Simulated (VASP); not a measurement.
# VASP 6.6.1, PBE single-point calculation, H3BrO (strained database structure)

INCAR

```
GGA = PE
LASPH = .TRUE.
LCHARG = .FALSE.
LREAL = .FALSE.
NELM = 120
PREC = Accurate
NBANDS = 16
EDIFF = 1E-7
ENCUT = 520
SIGMA = 0.02
LWAVE = .FALSE.
NSW = 0
ISMEAR = -1
ISIF = 2
IBRION = -1
```

KPOINTS

```
KPOINTS created by Atomic Simulation Environment
0
Gamma
6 6 6
0 0 0
```

KPOINTS_OPT

```
special points
8
Reciprocal
0.0000000000 0.0000000000 0.0000000000 1
0.5000000000 0.5000000000 -0.5000000000 1
0.5000070176 0.3381438026 -0.6618479433 1
0.3381645156 -0.3381488891 -0.4999818270 1
0.0000096709 -0.0000018053 -0.4999895878 1
0.0000181698 -0.4190760437 -0.4190546723 1
0.4190857666 -0.0000025432 -0.5809148851 1
0.5000120077 -0.0000023371 -0.4999890561 1
```

POSCAR

```
H  Br O
 1.0000000000000000
     3.0499404624999999   -2.3919229099999999    0.1374264827000000
     3.0499404624999999    2.3919229099999999    0.1374264827000000
    -1.3443444389999999    0.0000000000000000    3.6379214658999999
 H   Br  O
   3   1   1
Cartesian
  1.4539540624397675 -0.0000000000000000  1.3221270001433276
  2.0386054584590050 -0.8198595562893626  2.6162191842742946
  2.0386054584590054  0.8198595562893626  2.6162191842742946
 -1.4392838429078987  0.0000000000000000  3.6679864717408122
  2.1783013007924001 -0.0000000000000000  2.0337036526669401
```

VASP ran with the recommended PBE PAW datasets (16 valence electrons in the cell).

Command

```
mpirun -np 1 vasp_std
```

OSZICAR

```
N       E                     dE             d eps       ncg     rms          rms(c)
DAV:   1     0.586918256519E+02    0.58692E+02   -0.72563E+03  2176   0.869E+02
DAV:   2    -0.174066692671E+02   -0.76098E+02   -0.70696E+02  2976   0.185E+02
DAV:   3    -0.214066459478E+02   -0.40000E+01   -0.39877E+01  2688   0.411E+01
DAV:   4    -0.214290282195E+02   -0.22382E-01   -0.22381E-01  2848   0.364E+00
DAV:   5    -0.214291707668E+02   -0.14255E-03   -0.14255E-03  2752   0.271E-01    0.719E+00
DAV:   6    -0.204217655467E+02    0.10074E+01   -0.23176E+00  2496   0.133E+01    0.304E+00
DAV:   7    -0.204129960219E+02    0.87695E-02   -0.14642E-01  2784   0.284E+00    0.197E+00
DAV:   8    -0.204203046591E+02   -0.73086E-02   -0.32444E-02  2696   0.127E+00    0.346E-01
DAV:   9    -0.204210241849E+02   -0.71953E-03   -0.15171E-03  2872   0.424E-01    0.122E-01
DAV:  10    -0.204214061467E+02   -0.38196E-03   -0.49344E-04  2464   0.166E-01    0.323E-02
DAV:  11    -0.204214394599E+02   -0.33313E-04   -0.35945E-05  2960   0.552E-02    0.160E-02
DAV:  12    -0.204214532483E+02   -0.13788E-04   -0.21367E-05  2384   0.361E-02    0.403E-03
DAV:  13    -0.204214535984E+02   -0.35002E-06   -0.10898E-06  3048   0.930E-03    0.223E-03
DAV:  14    -0.204214536363E+02   -0.37937E-07   -0.12549E-07  2072   0.279E-03
   1 F= -.20421454E+02 E0= -.20421454E+02  d E =-.274496E-10
       N       E                     dE             ncg
DAV:   1     0.121533767978E+04   -0.43413E+04      256
DAV:   2     0.628424742931E+03   -0.58691E+03      328
DAV:   3     0.598234895247E+03   -0.30190E+02      328
DAV:   4     0.598076910752E+03   -0.15798E+00      336
DAV:   5     0.598075931935E+03   -0.97882E-03      344
DAV:   6     0.598075923096E+03   -0.88386E-05      320
DAV:   7     0.598075923004E+03   -0.92336E-07      336
```

From OUTCAR

```
k-points           NKPTS =     68   k-points in BZ     NKDIM =     68   number of bands    NBANDS=     16

   NELECT =      16.0000    total number of electrons

   dimension x,y,z NGX =    30 NGY =   30 NGZ =   30
   dimension x,y,z NGXF=    60 NGYF=   60 NGZF=   60

  energy-cutoff  :      520.00
  volume of cell :       53.96
      direct lattice vectors                 reciprocal lattice vectors
     3.049940462 -2.391922910  0.137426483     0.161252634 -0.209036837  0.059588719
     3.049940462  2.391922910  0.137426483     0.161252634  0.209036837  0.059588719
    -1.344344439  0.000000000  3.637921466    -0.012182991  0.000000000  0.270380181

 k-points in reciprocal lattice and weights: KPOINTS created by Atomic Simulation Env
   0.00000000  0.00000000  0.00000000       0.005
   0.16666667 -0.00000000  0.00000000       0.019
   0.33333333  0.00000000  0.00000000       0.019
   0.50000000 -0.00000000  0.00000000       0.009
   0.16666667  0.16666667  0.00000000       0.009
   0.33333333  0.16666667  0.00000000       0.019
   0.50000000  0.16666667  0.00000000       0.019
  -0.33333333  0.16666667 -0.00000000       0.019
   ...

 E-fermi :   0.2990

 k-point     1 :       0.0000    0.0000    0.0000
  band No.  band energies     occupation
      1     -21.8870      2.00000
      2     -13.2287      2.00000
      3      -8.7724      2.00000
      4      -8.7723      2.00000
      5      -4.1028      2.00000
      6      -0.4632      2.00000
      7      -0.4631      2.00000
      8      -0.0755      2.00000
      9       4.7952      0.00000
     10       7.7187      0.00000
     11       7.7191      0.00000
     12       9.3501      0.00000
     13       9.3503      0.00000
     14      13.6022      0.00000
     15      13.9733      0.00000
     16      15.1805      0.00000

 k-point     2 :       0.1667   -0.0000    0.0000
  band No.  band energies     occupation
      1     -21.8716      2.00000
      2     -13.2803      2.00000
      3      -8.7509      2.00000
      4      -8.6520      2.00000
      5      -4.1344      2.00000
      6      -1.0545      2.00000
      7      -0.5700      2.00000
      8      -0.1964      2.00000
      9       5.5588      0.00000
     10       7.9572      0.00000
     11       8.2857      0.00000
     12       9.5060      0.00000
     13       9.5916      0.00000
     14      12.7329      0.00000
     15      13.7939      0.00000
     16      14.9295      0.00000

 k-point     3 :       0.3333    0.0000    0.0000
  band No.  band energies     occupation
      1     -21.8404      2.00000
      2     -13.3812      2.00000
      3      -8.7072      2.00000
      4      -8.3917      2.00000
      5      -4.1964      2.00000
      6      -2.0641      2.00000
      7      -0.7787      2.00000
      8      -0.3102      2.00000
      9       6.8274      0.00000
     10       8.6077      0.00000
     11       9.2395      0.00000
     12       9.9086      0.00000
     13      10.1623      0.00000
     14      12.1266      0.00000
     15      13.1747      0.00000
     16      13.5796      0.00000

 k-point     4 :       0.5000   -0.0000    0.0000
  band No.  band energies     occupation
      1     -21.8246      2.00000
      2     -13.4307      2.00000
      3      -8.6848      2.00000
      4      -8.2483      2.00000
      5      -4.2288      2.00000
      6      -2.5012      2.00000
      7      -0.8809      2.00000
      8      -0.3583      2.00000
      9       7.4245      0.00000
     10       9.1035      0.00000
     11       9.4701      0.00000
     12      10.4943      0.00000
     13      10.6412      0.00000
     14      11.3878      0.00000
     15      12.0177      0.00000
     16      14.2741      0.00000

 k-point     5 :       0.1667    0.1667    0.0000
  band No.  band energies     occupation
      1     -21.8633      2.00000
      2     -13.2418      2.00000
      3      -8.8383      2.00000
      4      -8.6169      2.00000
      5      -4.1681      2.00000
      6      -1.1747      2.00000
      7      -0.6647      2.00000
      8      -0.2536      2.00000
      9       5.7925      0.00000
     10       8.0071      0.00000
     11       8.6702      0.00000
     12       9.3588      0.00000
     13       9.5306      0.00000
     14      11.8328      0.00000
     15      13.4599      0.00000
     16      15.6874      0.00000

 k-point     6 :       0.3333    0.1667    0.0000
  band No.  band energies     occupation
      1     -21.8364      2.00000
      2     -13.2789      2.00000
      3      -8.8223      2.00000
      4      -8.5002      2.00000
      5      -4.2883      2.00000
      6      -1.8066      2.00000
      7      -0.8196      2.00000
      8      -0.3071      2.00000
      9       6.6802      0.00000
     10       8.0327      0.00000
     11       9.2308      0.00000
     12       9.3971      0.00000
     13      10.2682      0.00000
     14      11.9597      0.00000
     15      13.0016      0.00000
     16      14.9055      0.00000

 k-point     7 :       0.5000    0.1667    0.0000
  band No.  band energies     occupation
      1     -21.8177      2.00000
      2     -13.3526      2.00000
      3      -8.7747      2.00000
      4      -8.3551      2.00000
      5      -4.3792      2.00000
      6      -2.1919      2.00000
      7      -0.8832      2.00000
      8      -0.4357      2.00000
      9       7.5736      0.00000
     10       8.1848      0.00000
     11       9.3728      0.00000
     12       9.7191      0.00000
     13      10.9072      0.00000
     14      11.6365      0.00000
     15      12.7277      0.00000
     16      14.7989      0.00000

 k-point     8 :      -0.3333    0.1667   -0.0000
  band No.  band energies     occupation
      1     -21.8262      2.00000
      2     -13.3867      2.00000
      3      -8.7887      2.00000
      4      -8.2905      2.00000
      5      -4.3412      2.00000
      6      -2.0298      2.00000
      7      -0.8194      2.00000
      8      -0.5161      2.00000
      9       7.3441      0.00000
     10       8.5369      0.00000
     11       9.3463      0.00000
     12      10.0340      0.00000
     13      10.7724      0.00000
     14      11.1400      0.00000
     15      13.0675      0.00000
     16      14.6607      0.00000

 k-point     9 :      -0.1667    0.1667    0.0000
  band No.  band energies     occupation
      1     -21.8532      2.00000
      2     -13.3513      2.00000
      3      -8.7908      2.00000
      4      -8.4294      2.00000
      5      -4.2181      2.00000
      6      -1.4720      2.00000
      7      -0.6392      2.00000
      8      -0.4335      2.00000
      9       6.3589      0.00000
     10       8.3237      0.00000
     11       8.6907      0.00000
     12       9.8444      0.00000
     13      10.0550      0.00000
     14      11.8375      0.00000
     15      14.1559      0.00000
     16      15.0275      0.00000

 k-point    10 :       0.3333    0.3333    0.0000
  band No.  band energies     occupation
      1     -21.8181      2.00000
      2     -13.1765      2.00000
      3      -8.9691      2.00000
      4      -8.5699      2.00000
      5      -4.5070      2.00000
      6      -1.5527      2.00000
      7      -0.9766      2.00000
      8      -0.2999      2.00000
      9       6.4718      0.00000
     10       7.4025      0.00000
     11       8.9277      0.00000
     12       9.6284      0.00000
     13      11.4390      0.00000
     14      11.7395      0.00000
     15      13.2155      0.00000
     16      16.0836      0.00000

 k-point    11 :       0.5000    0.3333    0.0000
  band No.  band energies     occupation
      1     -21.8038      2.00000
      2     -13.1840      2.00000
      3      -8.9484      2.00000
      4      -8.5844      2.00000
      5      -4.6181      2.00000
      6      -1.5698      2.00000
      7      -1.0923      2.00000
      8      -0.3233      2.00000
      9       6.6222      0.00000
     10       7.3808      0.00000
     11       9.0969      0.00000
     12       9.4964      0.00000
     13      11.3448      0.00000
     14      12.4534      0.00000
     15      13.8189      0.00000
     16      15.8084      0.00000

 k-point    12 :      -0.3333    0.3333    0.0000
  band No.  band energies     occupation
      1     -21.8078      2.00000
      2     -13.2917      2.00000
      3      -8.8867      2.00000
      4      -8.4103      2.00000
      5      -4.5412      2.00000
      6      -1.7517      2.00000
      7      -1.1198      2.00000
      8      -0.4196      2.00000
      9       7.2928      0.00000
     10       7.8288      0.00000
     11       9.3203      0.00000
     12       9.6981      0.00000
     13      10.8628      0.00000
     14      12.4900      0.00000
     15      12.9696      0.00000
     16      14.6745      0.00000

 ...

  Total        1.8729150      2.8139535      2.6224657      0.0000000      0.0000000      0.4256980
  in kB       55.6077057     83.5475701     77.8622076      0.0000000      0.0000000     12.6391686
  external PRESSURE =      72.3391611 kB  Pullay stress =       0.0000000 kB

 POSITION                                       TOTAL-FORCE (eV/Angst)
 -----------------------------------------------------------------------------------
      1.45395      0.00000      1.32213        -0.291586     -0.000000     -0.326755
      2.03861     -0.81986      2.61622        -0.033628     -0.361735      0.244260
      2.03861      0.81986      2.61622        -0.033628      0.361735      0.244260
      6.00494      0.00000      0.30492         0.059015     -0.000000     -0.026845
      2.17830      0.00000      2.03370         0.299827     -0.000000     -0.134920
 -----------------------------------------------------------------------------------
    total drift:                                0.000382      0.000000      0.000496

  FREE ENERGIE OF THE ION-ELECTRON SYSTEM (eV)
  ---------------------------------------------------
  free  energy   TOTEN  =       -20.4214536363 eV

  energy  without entropy=      -20.4214536363  energy(sigma->0) =      -20.42145364
```

The gap between bands v and c is 4.87 eV. The least direct gap is 4.87 eV. The pressure is 7.2 GPa and the largest force is 0.44 eV/Å.

Band v is the last that the valence electrons fill when counted band by band, and c is the next.

The run took about 53 s on one core of a shared host (Intel Xeon Platinum 8488C) and held 0.23 GiB at most.
